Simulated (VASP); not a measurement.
# CrTe2 (P-3m1) in VASP: single point with PBEsol

Aim: the single point of CrTe2 with PBEsol.

Program: VASP 6.6.1. These are calculated values, not measurements. Logs are shortened: lines on timing, memory, paths and dates and some standing lists are left out, and cuts for length are marked.

### 1 The cell of the first run

It takes space group P-3m1 (No. 164, trigonal). Conventional cell: a = 3.748 Å, b = 3.748 Å, c = 5.986 Å, α = 90.00°, β = 90.00°, γ = 120.00°. Within 3.5 Å of Cr (site symmetry -3m) lie 6 Te at 2.66 Å. Te (site symmetry 3m) has 3 Cr at 2.66 Å and 12 Te at 3.62 to 3.76 Å within 3.8 Å.

### 2 Single point, PBEsol, collinear spin

File INCAR:

```
PREC = Accurate
ENCUT = 520
EDIFF = 1E-6
ISMEAR = 0
SIGMA = 0.1
LREAL = F
LASPH = T
NELM = 150
ALGO = Normal
ISIF = 2
LWAVE = F
LCHARG = F
ISPIN = 2
MAGMOM = 2.98 -0.17 -0.17
LORBIT = 11
LMAXMIX = 4
GGA = PS
NBANDS = 23
```

File KPOINTS:

```
Automatic mesh
0
Gamma
  12 12 8
```

File POSCAR:

```
CrTe2
1.0
    3.7483851179      0.0000000000      0.0000000000
   -1.8741925590      3.2461967353      0.0000000000
    0.0000000000      0.0000000000      5.9855289308
Cr Te
1 2
Direct
    0.0000000000      0.0000000000      0.5000000000
    0.3333333333      0.6666666667      0.2426440531
    0.6666666667      0.3333333333      0.7573559469
```

Potentials or basis: VASP PAW PBE potentials, release 64 (Cr_pv, Te).

Started as:

```
$ cat potpaw_PBE.64/Cr_pv/POTCAR potpaw_PBE.64/Te/POTCAR > POTCAR
$ mpirun -np 1 vasp_std > vasp.out
```

OUTCAR:

```text
PREC = Accurate
   ENCUT = 520
   EDIFF = 1E-6
   ISMEAR = 0
   LREAL = F
   LASPH = T
   NELM = 150
   ISIF = 2
   ISPIN = 2
   LORBIT = 11
   GGA = PS

 ion  position               nearest neighbor table
   1  0.000  0.000  0.500-   2 2.66   3 2.66   3 2.66   2 2.66   3 2.66   2 2.66
   2  0.333  0.667  0.243-   1 2.66   1 2.66   1 2.66   3 3.62   3 3.62   3 3.62
   3  0.667  0.333  0.757-   1 2.66   1 2.66   1 2.66   2 3.62   2 3.62   2 3.62

  LATTYP: Found a hexagonal cell.
 ALAT       =     3.7483851179
 C/A-ratio  =     1.5968286989

  Lattice vectors:

 A1 = (   3.7483851179,   0.0000000000,   0.0000000000)
 A2 = (  -1.8741925590,   3.2461967353,   0.0000000000)
 A3 = (   0.0000000000,   0.0000000000,   5.9855289308)

Analysis of symmetry for initial positions (statically):
=====================================================================
 Subroutine PRICEL returns:
 Original cell was already a primitive cell.

 Routine SETGRP: Setting up the symmetry group for a
 hexagonal supercell.

 Subroutine GETGRP returns: Found 12 space group operations
 (whereof 12 operations were pure point group operations)
 out of a pool of 24 trial point group operations.

The static configuration has the point symmetry D_3d.

Analysis of symmetry for dynamics (positions and initial velocities):
=====================================================================
 Subroutine PRICEL returns:
 Original cell was already a primitive cell.

 Routine SETGRP: Setting up the symmetry group for a
 hexagonal supercell.

 Subroutine GETGRP returns: Found 12 space group operations
 (whereof 12 operations were pure point group operations)
 out of a pool of 24 trial point group operations.

The dynamic configuration has the point symmetry D_3d.

Analysis of structural, dynamic, and magnetic symmetry:
=====================================================================
 Subroutine PRICEL returns:
 Original cell was already a primitive cell.

 Routine SETGRP: Setting up the symmetry group for a
 hexagonal supercell.

 Subroutine GETGRP returns: Found 12 space group operations
 (whereof 12 operations were pure point group operations)
 out of a pool of 24 trial point group operations.

The overall configuration has the point symmetry D_3d.

 Subroutine INISYM returns: Found 12 space group operations
 (whereof 12 operations are pure point group operations),
 and found     1 'primitive' translations

----------------------------------------------------------------------------------------

[... 115 lines left out ...]
  volume/ion in A,a.u.               =      24.28       163.83
  Fermi-wavevector in a.u.,A,eV,Ry     =   1.130762  2.136831 17.396732  1.278624
  Thomas-Fermi vector in A             =   2.267460
   LORBIT       =     11    0 simple, 1 ext, 2 COOP (PROOUT), +10 PAW based schemes
   GGA     = PS    functional components
   LHFCALC =     F    Hartree Fock is set to
   AEXX    =    0.0000 exact exchange contribution
   IVDW    =     0    specifies the selected vdW correction
   LEPSILON=     F    determine dielectric tensor
   LRPA    =     F    only Hartree local field effects (RPA)
 spin polarized calculation
 Gauss-broadening in eV      SIGMA  =   0.10
  energy-cutoff  :      520.00
  volume of cell :       72.83
 maximum number of plane-waves:      1979
   NGX = 13   NGY = 13   NGZ = 23

 number of electron      24.0000009 magnetization       2.3884681

 Free energy of the ion-electron system (eV)
  ---------------------------------------------------
  ext. energy  EPLUGINS =         0.00000000
  ---------------------------------------------------
  free energy    TOTEN  =       -17.75722291 eV

  energy without entropy =      -17.74947123  energy(sigma->0) =      -17.75334707

 E-fermi :   7.2347     XC(G=0): -10.3953

 val. band max:        7.2338705963   @ k =   0.0833   0.0000   0.1250
 cond. band min:       7.2485894404   @ k =   0.0833   0.0000   0.2500
 fundamental gap:      0.0147188441
 Fermi energy:         7.2346625075

 spin component 1

 k-point     1 :       0.0000    0.0000    0.0000
  band No.  band energies     occupation
      1     -36.4437      1.00000
      2     -36.4372      1.00000
      3     -36.4372      1.00000
      4      -5.6316      1.00000
      5      -3.4521      1.00000
      6       1.5739      1.00000
[... 613 lines left out ...]
     22      15.4341      0.00000
     23      16.1612      0.00000

 [... further k-points ...]

 spin component 2

 k-point     1 :       0.0000    0.0000    0.0000
  band No.  band energies     occupation
      1     -33.8863      1.00000
      2     -33.8147      1.00000
      3     -33.8147      1.00000
      4      -5.6700      1.00000
      5      -3.5678      1.00000
      6       1.7479      1.00000
[... 613 lines left out ...]
     22      16.5000      0.00000
     23      17.1159      0.00000

 [... further k-points ...]
[... 5 lines left out ...]
  --------------------------------------------------------------------------------------
  -------------------------------------------------------------------------------------
  Total        0.0142929      0.0142929     -0.0050996     -0.0000000     -0.0000000     -0.0000000
  in kB        0.3144202      0.3144202     -0.1121819     -0.0000000     -0.0000000     -0.0000000
  external PRESSURE =       0.1722195 kB  Pullay stress =       0.0000000 kB

 VOLUME and BASIS-vectors are now :
 -----------------------------------------------------------------------------
  energy-cutoff  :      520.00
  volume of cell :       72.83
      direct lattice vectors                 reciprocal lattice vectors
     3.748385118  0.000000000  0.000000000     0.266781552  0.154026401  0.000000000
    -1.874192559  3.246196735  0.000000000     0.000000000  0.308052802  0.000000000
     0.000000000  0.000000000  5.985528931     0.000000000  0.000000000  0.167069613

 POSITION                                       TOTAL-FORCE (eV/Angst)
 -----------------------------------------------------------------------------------
      0.00000      0.00000      2.99276         0.000000      0.000000      0.000000
     -0.00000      2.16413      1.45235        -0.000000     -0.000000     -0.011286
      1.87419      1.08207      4.53318         0.000000      0.000000      0.011286
 -----------------------------------------------------------------------------------
    total drift:                               -0.000000      0.000000      0.000000

  FREE ENERGIE OF THE ION-ELECTRON SYSTEM (eV)
  ---------------------------------------------------
  free  energy   TOTEN  =       -17.7572229098 eV

  energy  without entropy=      -17.7494712330  energy(sigma->0) =      -17.75334707

 total charge

# of ion       s       p       d       tot
------------------------------------------
    1        0.289   6.257   4.192  10.738
    2        1.387   1.957   0.048   3.392
    3        1.387   1.957   0.048   3.392
--------------------------------------------------
tot          3.062  10.172   4.287  17.521

 magnetization (x)

# of ion       s       p       d       tot
------------------------------------------
    1        0.038   0.023   2.574   2.634
    2       -0.004  -0.155   0.007  -0.152
    3       -0.004  -0.155   0.007  -0.152
--------------------------------------------------
tot          0.029  -0.287   2.588   2.330
```

Run time: 3.6 min. Hardware: 1 thread of Intel Xeon Platinum 8488C (Sapphire Rapids), shared host; peak memory 0.45 GiB.

Results:

```yaml
Free_energy: -17.7572 eV
Pressure: 0.0 GPa
Largest_force: 0.011 eV/Å
Net_moment: 2.39 μB per cell
Site_moments: Cr +2.63; Te -0.15 μB
Valence_electrons_inside_the_program's_atomic_spheres: Cr 10.74; Te 3.39
```

Forces on the atoms (eV/Å):
```
Cr   0.000  0.000  0.000
Te   0.000  0.000 -0.011
Te   0.000  0.000  0.011
```

Caveat: an empty level that is flat over the whole mesh marks a ghost state of the potentials, not a band; the PAW data sets were made with another functional, which shifts forces and pressure a little; spin-orbit coupling is left out, which moves the levels of the heavy elements; this functional lacks dispersion, which binds layers or chains, so the pressure and a relaxed spacing across them are unreliable; a cell with one magnetic atom can't hold antiferromagnetic order, which such compounds often take.
